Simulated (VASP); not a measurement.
# GaN (P1) in VASP: a series of runs, part 2 of 2

VASP 6.6.1. Earlier steps stand in the parts before.

## Step 3: Single point, PBE (the part above a cut slid along it)

File INCAR:

```
SYSTEM = GaN
ALGO = Normal ; EDIFF = 1E-6
ENCUT = 600 ; GGA = PE
GGA_COMPAT = .False. ; ISIF = 2
ISMEAR = 0 ; LASPH = .True.
LCHARG = .False. ; LREAL = .False.
LUSENCCL = .False. ; LWAVE = .False.
NBANDS = 66 ; NELM = 120
PREC = Accurate ; SIGMA = 0.05
```

File KPOINTS:

```
k-points
0
Gamma
  13 13 3
  0 0 0
```

File POSCAR:

```
GaN
1.0
    2.1341311777     -2.1341311777      0.0000000000
    2.1341311777      0.0000000000     -2.1341311777
    9.3901771817      7.6828722395      8.5365247106
Ga N
6 6
Direct
    0.8500000000      0.0000000000      0.3750000000
    0.2500000000      0.3333333333      0.2083333333
    0.4500000000      0.6666666667      0.5416666667
    0.6500000000      1.0000000000      0.8750000000
    0.0500000000      0.3333333333      0.7083333333
    0.6500000000      0.6666666667      0.0416666667
    0.5500000000      0.6666666667      0.2916666667
   -0.0500000000      0.0000000000      0.1250000000
    0.1500000000      0.3333333333      0.4583333333
    0.3500000000      0.6666666667      0.7916666667
    0.7500000000      1.0000000000      0.6250000000
   -0.0500000000      0.3333333333      0.9583333333
```

Potentials or basis: VASP PAW PBE potentials, release 64 (Ga_d, N).

Run with:

```sh
cat potpaw_PBE.64/Ga_d/POTCAR potpaw_PBE.64/N/POTCAR > POTCAR
mpirun -np 1 vasp_std > vasp.out
```

OUTCAR:

```text
SYSTEM = GaN
   EDIFF = 1E-6
   ENCUT = 600
   GGA = PE
   ISIF = 2
   ISMEAR = 0
   LASPH = .True.
   LREAL = .False.
   NELM = 120
   PREC = Accurate

 ion  position               nearest neighbor table
   1  0.850  0.000  0.375-   9 2.13   7 2.13   7 2.13   9 2.13   9 2.13   7 2.13
   2  0.250  0.333  0.208-   8 2.13   8 2.13   8 2.13   7 2.13   7 2.13   7 2.13
   3  0.450  0.667  0.542-  11 2.13  11 2.13  11 2.13   9 2.13   9 2.13   9 2.13
   4  0.650  0.000  0.875-  10 2.13  12 2.13  12 2.13  10 2.13  12 2.13  10 2.13   6 2.63
   5  0.050  0.333  0.708-  11 2.13  11 2.13  11 2.13  10 2.13  10 2.13  10 2.13
   6  0.650  0.667  0.042-  12 1.54   8 2.13   8 2.13   8 2.13   4 2.63
   7  0.550  0.667  0.292-   1 2.13   1 2.13   1 2.13   2 2.13   2 2.13   2 2.13
   8  0.950  0.000  0.125-   2 2.13   6 2.13   6 2.13   2 2.13   2 2.13   6 2.13
   9  0.150  0.333  0.458-   1 2.13   1 2.13   1 2.13   3 2.13   3 2.13   3 2.13
  10  0.350  0.667  0.792-   4 2.13   4 2.13   4 2.13   5 2.13   5 2.13   5 2.13
  11  0.750  0.000  0.625-   3 2.13   5 2.13   3 2.13   5 2.13   5 2.13   3 2.13
  12  0.950  0.333  0.958-   6 1.54   4 2.13   4 2.13   4 2.13

  LATTYP: Found a base centered monoclinic cell.
[... 1871 lines left out ...]

  FORCE on cell =-STRESS in cart. coord.  units (eV):
  Direction    XX          YY          ZZ          XY          YZ          ZX
  --------------------------------------------------------------------------------------
  -------------------------------------------------------------------------------------
  Total        6.4766884     14.0747186      4.7824929      8.0367317      2.7434912      0.1685661
  in kB       88.9649642    193.3328826     65.6931880    110.3940010     37.6850917      2.3154539
  external PRESSURE =     115.9970116 kB  Pullay stress =       0.0000000 kB

 VOLUME and BASIS-vectors are now :
 -----------------------------------------------------------------------------
  energy-cutoff  :      600.00
  volume of cell :      116.64
      direct lattice vectors                 reciprocal lattice vectors
     2.134131178 -2.134131178  0.000000000     0.140572427 -0.328002331  0.140572427
     2.134131178  0.000000000 -2.134131178     0.156191586  0.156191586 -0.312383172
     9.390177182  7.682872239  8.536524711     0.039047896  0.039047896  0.039047896

 POSITION                                       TOTAL-FORCE (eV/Angst)
 -----------------------------------------------------------------------------------
      5.33533      1.06707      3.20120         0.068357      0.063288      0.088310
      3.20120      1.06707      1.06707         0.200008      0.265613      0.036099
      7.46946      3.20120      3.20120         0.062580      0.061217      0.060271
      9.60359      5.33533      7.46946         0.279739     -0.053688     -0.289418
      7.46946      5.33533      5.33533         0.043411      0.057947      0.034407
      3.20120     -1.06707     -1.06707         7.476085     11.209321      0.658874
      5.33533      1.06707      1.06707        -0.077487     -0.018830     -0.096171
      3.20120     -1.06707      1.06707        -0.378765     -0.341457      1.118186
      5.33533      3.20120      3.20120        -0.070373     -0.072115     -0.050829
      9.60359      5.33533      5.33533         0.043638     -0.073006     -0.046466
      7.46946      3.20120      5.33533        -0.052606     -0.046092     -0.072730
     11.73772      5.33533      7.46946        -7.594587    -11.052200     -1.440532
 -----------------------------------------------------------------------------------
    total drift:                                0.000072      0.000177      0.000167

  FREE ENERGIE OF THE ION-ELECTRON SYSTEM (eV)
  ---------------------------------------------------
  free  energy   TOTEN  =       -64.9146794300 eV

  energy  without entropy=      -64.9146794300  energy(sigma->0) =      -64.91467943
```

It took 27 min on 1 × NVIDIA H100 80GB with 1 thread of AMD EPYC 7R13 (Zen 3), shared host; peak memory 2.5 GiB.

Results:

```yaml
Free_energy: -64.9147 eV
Pressure: 11.6 GPa
Largest_force: 13.490 eV/Å
Band_gap_on_the_k_mesh: 0.67 eV (least direct gap 0.89 eV)
```

Forces in eV/Å, atoms in the order of the input:
```
Ga    0.068   0.063   0.088
Ga    0.200   0.266   0.036
Ga    0.063   0.061   0.060
Ga    0.280  -0.054  -0.289
Ga    0.043   0.058   0.034
Ga    7.476  11.209   0.659
N    -0.077  -0.019  -0.096
N    -0.379  -0.341   1.118
N    -0.070  -0.072  -0.051
N     0.044  -0.073  -0.046
N    -0.053  -0.046  -0.073
N    -7.595 -11.052  -1.441
```

Caveat: the cell differs from its parent crystal (the part above a cut slid along it); the stress differs along the axes, from 7 to 19 GPa; semilocal functionals underestimate gaps, and a narrow one can read as zero; forces of over 1 eV/Å act on the atoms, so gaps and moduli don't describe the material at rest. A k mesh can miss the band edges.

## Step 4: Single point, PBE (the part above a cut slid along it)

File INCAR:

```
SYSTEM = GaN
PREC     = Accurate       ! precision mode
ENCUT    = 600            ! plane-wave cutoff, eV
EDIFF    = 1E-6           ! SCF threshold, eV
ISMEAR   = 0              ! smearing method
SIGMA    = 0.05           ! smearing width, eV
LREAL    = .False.        ! projectors in reciprocal space
LASPH    = .True.         ! aspherical terms in the spheres
NELM     = 120            ! most SCF steps
ALGO     = Normal         ! electronic algorithm
ISIF     = 2              ! what is computed and relaxed
LWAVE    = .False.        ! write WAVECAR
LCHARG   = .True.         ! write CHGCAR
GGA      = PE             ! functional
LELF     = .True.         ! ELF
LVHAR    = .True.       
NBANDS   = 66             ! bands
GGA_COMPAT= .False.      
LUSENCCL = .False.
```

File KPOINTS:

```
regular mesh
0
Gamma
  13 13 3
  0 0 0
```

File POSCAR:

```
GaN
1.0
    2.1341311777     -2.1341311777      0.0000000000
    2.1341311777      0.0000000000     -2.1341311777
    8.7499378284      8.3231115928      8.5365247106
Ga N
6 6
Direct
    0.9625000000      0.0000000000      0.3750000000
    0.3125000000      0.3333333333      0.2083333333
    0.6125000000      0.6666666667      0.5416666667
    0.9125000000      1.0000000000      0.8750000000
    0.2625000000      0.3333333333      0.7083333333
    0.6625000000      0.6666666667      0.0416666667
    0.6375000000      0.6666666667      0.2916666667
   -0.0125000000      0.0000000000      0.1250000000
    0.2875000000      0.3333333333      0.4583333333
    0.5875000000      0.6666666667      0.7916666667
    0.9375000000      1.0000000000      0.6250000000
    0.2375000000      0.3333333333      0.9583333333
```

Potentials or basis: VASP PAW PBE potentials, release 64 (Ga_d, N).

Run with:

```sh
cat potpaw_PBE.64/Ga_d/POTCAR potpaw_PBE.64/N/POTCAR > POTCAR
mpirun -np 1 vasp_std > vasp.out
```

OUTCAR:

```text
SYSTEM = GaN
   PREC = Accurate
   ENCUT = 600
   EDIFF = 1E-6
   ISMEAR = 0
   LREAL = .False.
   LASPH = .True.
   NELM = 120
   ISIF = 2
   GGA = PE

 ion  position               nearest neighbor table
   1  0.962  0.000  0.375-   7 2.13   9 2.13   9 2.13   7 2.13   9 2.13   7 2.13
   2  0.313  0.333  0.208-   8 2.13   8 2.13   8 2.13   7 2.13   7 2.13   7 2.13
   3  0.612  0.667  0.542-  11 2.13  11 2.13  11 2.13   9 2.13   9 2.13   9 2.13
   4  0.913  0.000  0.875-  12 2.13  10 2.13  10 2.13  12 2.13  12 2.13  10 2.13   6 2.88
   5  0.263  0.333  0.708-  11 2.13  11 2.13  11 2.13  10 2.13  10 2.13  10 2.13
   6  0.663  0.667  0.042-  12 1.93   8 2.13   8 2.13   8 2.13  12 2.16   4 2.88
   7  0.638  0.667  0.292-   1 2.13   1 2.13   1 2.13   2 2.13   2 2.13   2 2.13
   8  0.987  0.000  0.125-   6 2.13   2 2.13   2 2.13   6 2.13   2 2.13   6 2.13
   9  0.288  0.333  0.458-   1 2.13   1 2.13   1 2.13   3 2.13   3 2.13   3 2.13
  10  0.587  0.667  0.792-   4 2.13   4 2.13   4 2.13   5 2.13   5 2.13   5 2.13
  11  0.938  0.000  0.625-   3 2.13   5 2.13   3 2.13   5 2.13   5 2.13   3 2.13
  12  0.237  0.333  0.958-   6 1.93   4 2.13   4 2.13   4 2.13   6 2.16

  LATTYP: Found a base centered monoclinic cell.
 ALAT       =     3.0181172554
 B/A-ratio  =     1.7320508076
 C/A-ratio  =     4.8999999999
 COS(beta)  =    -0.0204081633

  Lattice vectors:

 A1 = (   0.0000000000,   2.1341311777,  -2.1341311777)
 A2 = (  -2.1341311777,   0.0000000000,   2.1341311777)
 A3 = (   8.7499378284,   8.3231115928,   8.5365247106)

Analysis of symmetry for initial positions (statically):
=====================================================================
 Subroutine PRICEL returns:
 Original cell was already a primitive cell.

 Routine SETGRP: Setting up the symmetry group for a
 base centered monoclinic supercell.

 Subroutine GETGRP returns: Found  1 space group operations
 (whereof  1 operations were pure point group operations)
 out of a pool of  4 trial point group operations.

The static configuration has the point symmetry C_1 .

Analysis of symmetry for dynamics (positions and initial velocities):
=====================================================================
 Subroutine PRICEL returns:
 Original cell was already a primitive cell.

 Routine SETGRP: Setting up the symmetry group for a
 base centered monoclinic supercell.

 Subroutine GETGRP returns: Found  1 space group operations
 (whereof  1 operations were pure point group operations)
 out of a pool of  4 trial point group operations.

The dynamic configuration has the point symmetry C_1 .

 Subroutine INISYM returns: Found  1 space group operations
 (whereof  1 operations are pure point group operations),
 and found     1 'primitive' translations

----------------------------------------------------------------------------------------

                                     Primitive cell

  volume of cell :     116.6392

  direct lattice vectors                    reciprocal lattice vectors
     2.134131178 -2.134131178  0.000000000     0.152286796 -0.316287962  0.152286796
     2.134131178  0.000000000 -2.134131178     0.156191586  0.156191586 -0.312383172
     8.749937828  8.323111593  8.536524711     0.039047896  0.039047896  0.039047896

  length of vectors
     3.018117255  3.018117255 14.788774551     0.382649463  0.382589688  0.067632941

  position of ions in fractional coordinates (direct lattice)
[... 85 lines left out ...]
   dimension x,y,z NGXF=    48 NGYF=   48 NGZF=  240
   ions per type =               6   6
   NGX,Y,Z   is equivalent  to a cutoff of  13.22, 13.22, 13.49 a.u.
   NGXF,Y,Z  is equivalent  to a cutoff of  26.44, 26.44, 26.98 a.u.
 SYSTEM =  GaN
   PREC   = accura    normal or accurate (medium, high low for compatibility)
   ISTART =      0    job   : 0-new  1-cont  2-samecut
   ICHARG =      2    charge: 1-file 2-atom 10-const
   ISPIN  =      1    spin polarized calculation?
   LNONCOLLINEAR =      F non collinear calculations
   LSORBIT =      F    spin-orbit coupling
   LASPH  =      T    aspherical Exc in radial PAW
   ENCUT  =  600.0 eV  44.10 Ry    6.64 a.u.   6.03  6.03 29.54*2*pi/ulx,y,z
   NELM   =    120;   NELMIN=  2; NELMDL= -5     # of ELM steps
   EDIFF  = 0.1E-05   stopping-criterion for ELM
   LREAL  =      F    real-space projection
   EDIFFG = 0.1E-04   stopping-criterion for IOM
   NSW    =      0    number of steps for IOM
   IBRION =     -1    ionic relax: 0-MD 1-quasi-New 2-CG
   NFREE  =      0    steps in history (QN), initial steepest desc. (CG)
   ISIF   =      2    stress and relaxation
   ISYM   =      2    0-nonsym 1-usesym 2-fastsym
   POTIM  = 0.5000    time-step for ionic-motion
   TEBEG  =    0.0;   TEEND  =   0.0 temperature during run
   PSTRESS=    0.0 pullay stress
   NELECT =     108.0000    total number of electrons
   NUPDOWN=      -1.0000    fix difference up-down
   EMIN   =  10.00;   EMAX   =-10.00  energy-range for DOS
   EFERMI =   0.00;   METHOD = LEGACY
   ISMEAR =     0;   SIGMA  =   0.05  broadening in eV -4-tet -1-fermi 0-gaus
   EFERMI_NEDOS =   21; number of points for ismear=-14 and -15
   IALGO  =     38    algorithm
   IMIX   =      4    mixing-type and parameters
     AMIX     =   0.40;   BMIX     =  1.00
     AMIX_MAG =   1.60;   BMIX_MAG =  1.00
  volume/ion in A,a.u.               =       9.72        65.59
  Fermi-wavevector in a.u.,A,eV,Ry     =   1.595639  3.015320 34.641288  2.546063
  Thomas-Fermi vector in A             =   2.693526
   LORBIT       =      0    0 simple, 1 ext, 2 COOP (PROOUT), +10 PAW based schemes
   GGA     = PE    functional components
   LHFCALC =     F    Hartree Fock is set to
   AEXX    =    0.0000 exact exchange contribution
   IVDW    =     0    specifies the selected vdW correction
   LEPSILON=     F    determine dielectric tensor
   LRPA    =     F    only Hartree local field effects (RPA)
 non-spin polarized calculation
 Gauss-broadening in eV      SIGMA  =   0.05
  energy-cutoff  :      600.00
  volume of cell :      116.64
 maximum number of plane-waves:      3950
   NGX = 13   NGY = 13   NGZ = 59

 number of electron     107.9999973 magnetization

 Free energy of the ion-electron system (eV)
  ---------------------------------------------------
  ext. energy  EPLUGINS =         0.00000000
  ---------------------------------------------------
  free energy    TOTEN  =       -67.13906722 eV

  energy without entropy =      -67.13906722  energy(sigma->0) =      -67.13906722

 E-fermi :   7.7840     XC(G=0): -12.9101

 val. band max:        7.5745539459   @ k =   0.1538   0.0000   0.3333
 cond. band min:       8.0625972572   @ k =   0.4615   0.0000   0.0000
 fundamental gap:      0.4880433113
 Fermi energy:         7.7839525800

 k-point     1 :       0.0000    0.0000    0.0000
  band No.  band energies     occupation
      1      -9.4960      2.00000
      2      -8.9930      2.00000
      3      -8.9666      2.00000
      4      -7.6623      2.00000
      5      -7.6190      2.00000
      6      -6.6809      2.00000
[... 1645 lines left out ...]
     65      16.0402      0.00000
     66      16.2808      0.00000

 [... further k-points ...]

------------------------ aborting loop because EDIFF is reached ----------------------------------------

  FORCE on cell =-STRESS in cart. coord.  units (eV):
  Direction    XX          YY          ZZ          XY          YZ          ZX
  --------------------------------------------------------------------------------------
  -------------------------------------------------------------------------------------
  Total        0.0488537      2.3149368      0.7766249      0.0227823      1.3336637     -1.0212983
  in kB        0.6710637     31.7983909     10.6678607      0.3129424     18.3194465    -14.0287382
  external PRESSURE =      14.3791051 kB  Pullay stress =       0.0000000 kB

 VOLUME and BASIS-vectors are now :
 -----------------------------------------------------------------------------
  energy-cutoff  :      600.00
  volume of cell :      116.64
      direct lattice vectors                 reciprocal lattice vectors
     2.134131178 -2.134131178  0.000000000     0.152286796 -0.316287962  0.152286796
     2.134131178  0.000000000 -2.134131178     0.156191586  0.156191586 -0.312383172
     8.749937828  8.323111593  8.536524711     0.039047896  0.039047896  0.039047896

 POSITION                                       TOTAL-FORCE (eV/Angst)
 -----------------------------------------------------------------------------------
      5.33533      1.06707      3.20120         0.013631      0.006380      0.012342
      3.20120      1.06707      1.06707        -0.004382      0.060637      0.002672
      7.46946      3.20120      3.20120         0.010326      0.008068      0.009021
      9.60359      5.33533      7.46946         0.215562     -0.176121     -0.026561
      7.46946      5.33533      5.33533        -0.003106      0.018349      0.006437
      3.20120     -1.06707     -1.06707         0.044326      0.988449      0.015349
      5.33533      1.06707      1.06707        -0.045715      0.031045     -0.013236
      3.20120     -1.06707      1.06707        -0.083923     -0.028282      0.123609
      5.33533      3.20120      3.20120        -0.006923     -0.015028     -0.007240
      9.60359      5.33533      5.33533         0.078806     -0.081968     -0.009421
      7.46946      3.20120      5.33533        -0.015373      0.001763     -0.011320
      9.60359      7.46946      7.46946        -0.203228     -0.813292     -0.101652
 -----------------------------------------------------------------------------------
    total drift:                               -0.000089     -0.000028      0.000019

  FREE ENERGIE OF THE ION-ELECTRON SYSTEM (eV)
  ---------------------------------------------------
  free  energy   TOTEN  =       -67.1390672211 eV

  energy  without entropy=      -67.1390672211  energy(sigma->0) =      -67.13906722
```

Run time: 28 min. Hardware: 1 × NVIDIA H100 80GB with 1 thread of AMD EPYC 7R13 (Zen 3), shared host; peak memory 2.5 GiB.

Results:

| Property | Result |
| --- | --- |
| Free energy | -67.1391 eV |
| Pressure | 1.4 GPa |
| Largest force | 0.990 eV/Å |
| Band gap on the k mesh | 0.49 eV (least direct gap 0.66 eV) |

Forces in eV/Å, atoms in the order of the input:
```
Ga   0.014  0.006  0.012
Ga  -0.004  0.061  0.003
Ga   0.010  0.008  0.009
Ga   0.216 -0.176 -0.027
Ga  -0.003  0.018  0.006
Ga   0.044  0.988  0.015
N   -0.046  0.031 -0.013
N   -0.084 -0.028  0.124
N   -0.007 -0.015 -0.007
N    0.079 -0.082 -0.009
N   -0.015  0.002 -0.011
N   -0.203 -0.813 -0.102
```

Levels at points of the mesh, in eV from the valence-band top:
```
           k point  band 52  band 53  band 54  band 55  band 56  band 57
(0.00, 0.00, 0.00)    -0.24    -0.20    -0.08     1.86     3.74     3.78
```

Caveat: the cell differs from its parent crystal (the part above a cut slid along it); semilocal functionals underestimate gaps, and a narrow one can read as zero. A k mesh can miss the band edges.

## Step 5: Summary

| cell | gap on the mesh (eV) | pressure (GPa) | largest force (eV/Å) |
| --- | --- | --- | --- |
| a = 3.018, b = 3.018, c = 14.798 Å, angles 88.8, 87.7, 60.0°, 12 atoms | 0.55 | 4.0 | 3.74 |
| a = 3.018, b = 3.018, c = 14.835 Å, angles 87.7, 85.3, 60.0°, 12 atoms | 0.67 | 11.6 | 13.49 |
| a = 3.018, b = 3.018, c = 14.789 Å, angles 89.4, 88.8, 60.0°, 12 atoms | 0.49 | 1.4 | 0.99 |

Alike in all rows: task single point; level PBE; potentials or basis VASP PAW PBE potentials, release 64 (Ga_d, N); no spin polarisation; k mesh 13 × 13 × 3; cutoff (eV) 600; smearing gaussian 0.05 eV.

Caveats: semilocal functionals underestimate gaps, and a narrow one can read as zero; forces of over 1 eV/Å act on the atoms, so gaps and moduli don't describe the material at rest (at least some runs); the stress differs along the axes, from 1 to 9 GPa (at least some runs); the stress differs along the axes, from 7 to 19 GPa (at least some runs).

Absolute energies hang on the potentials; compare differences alone.
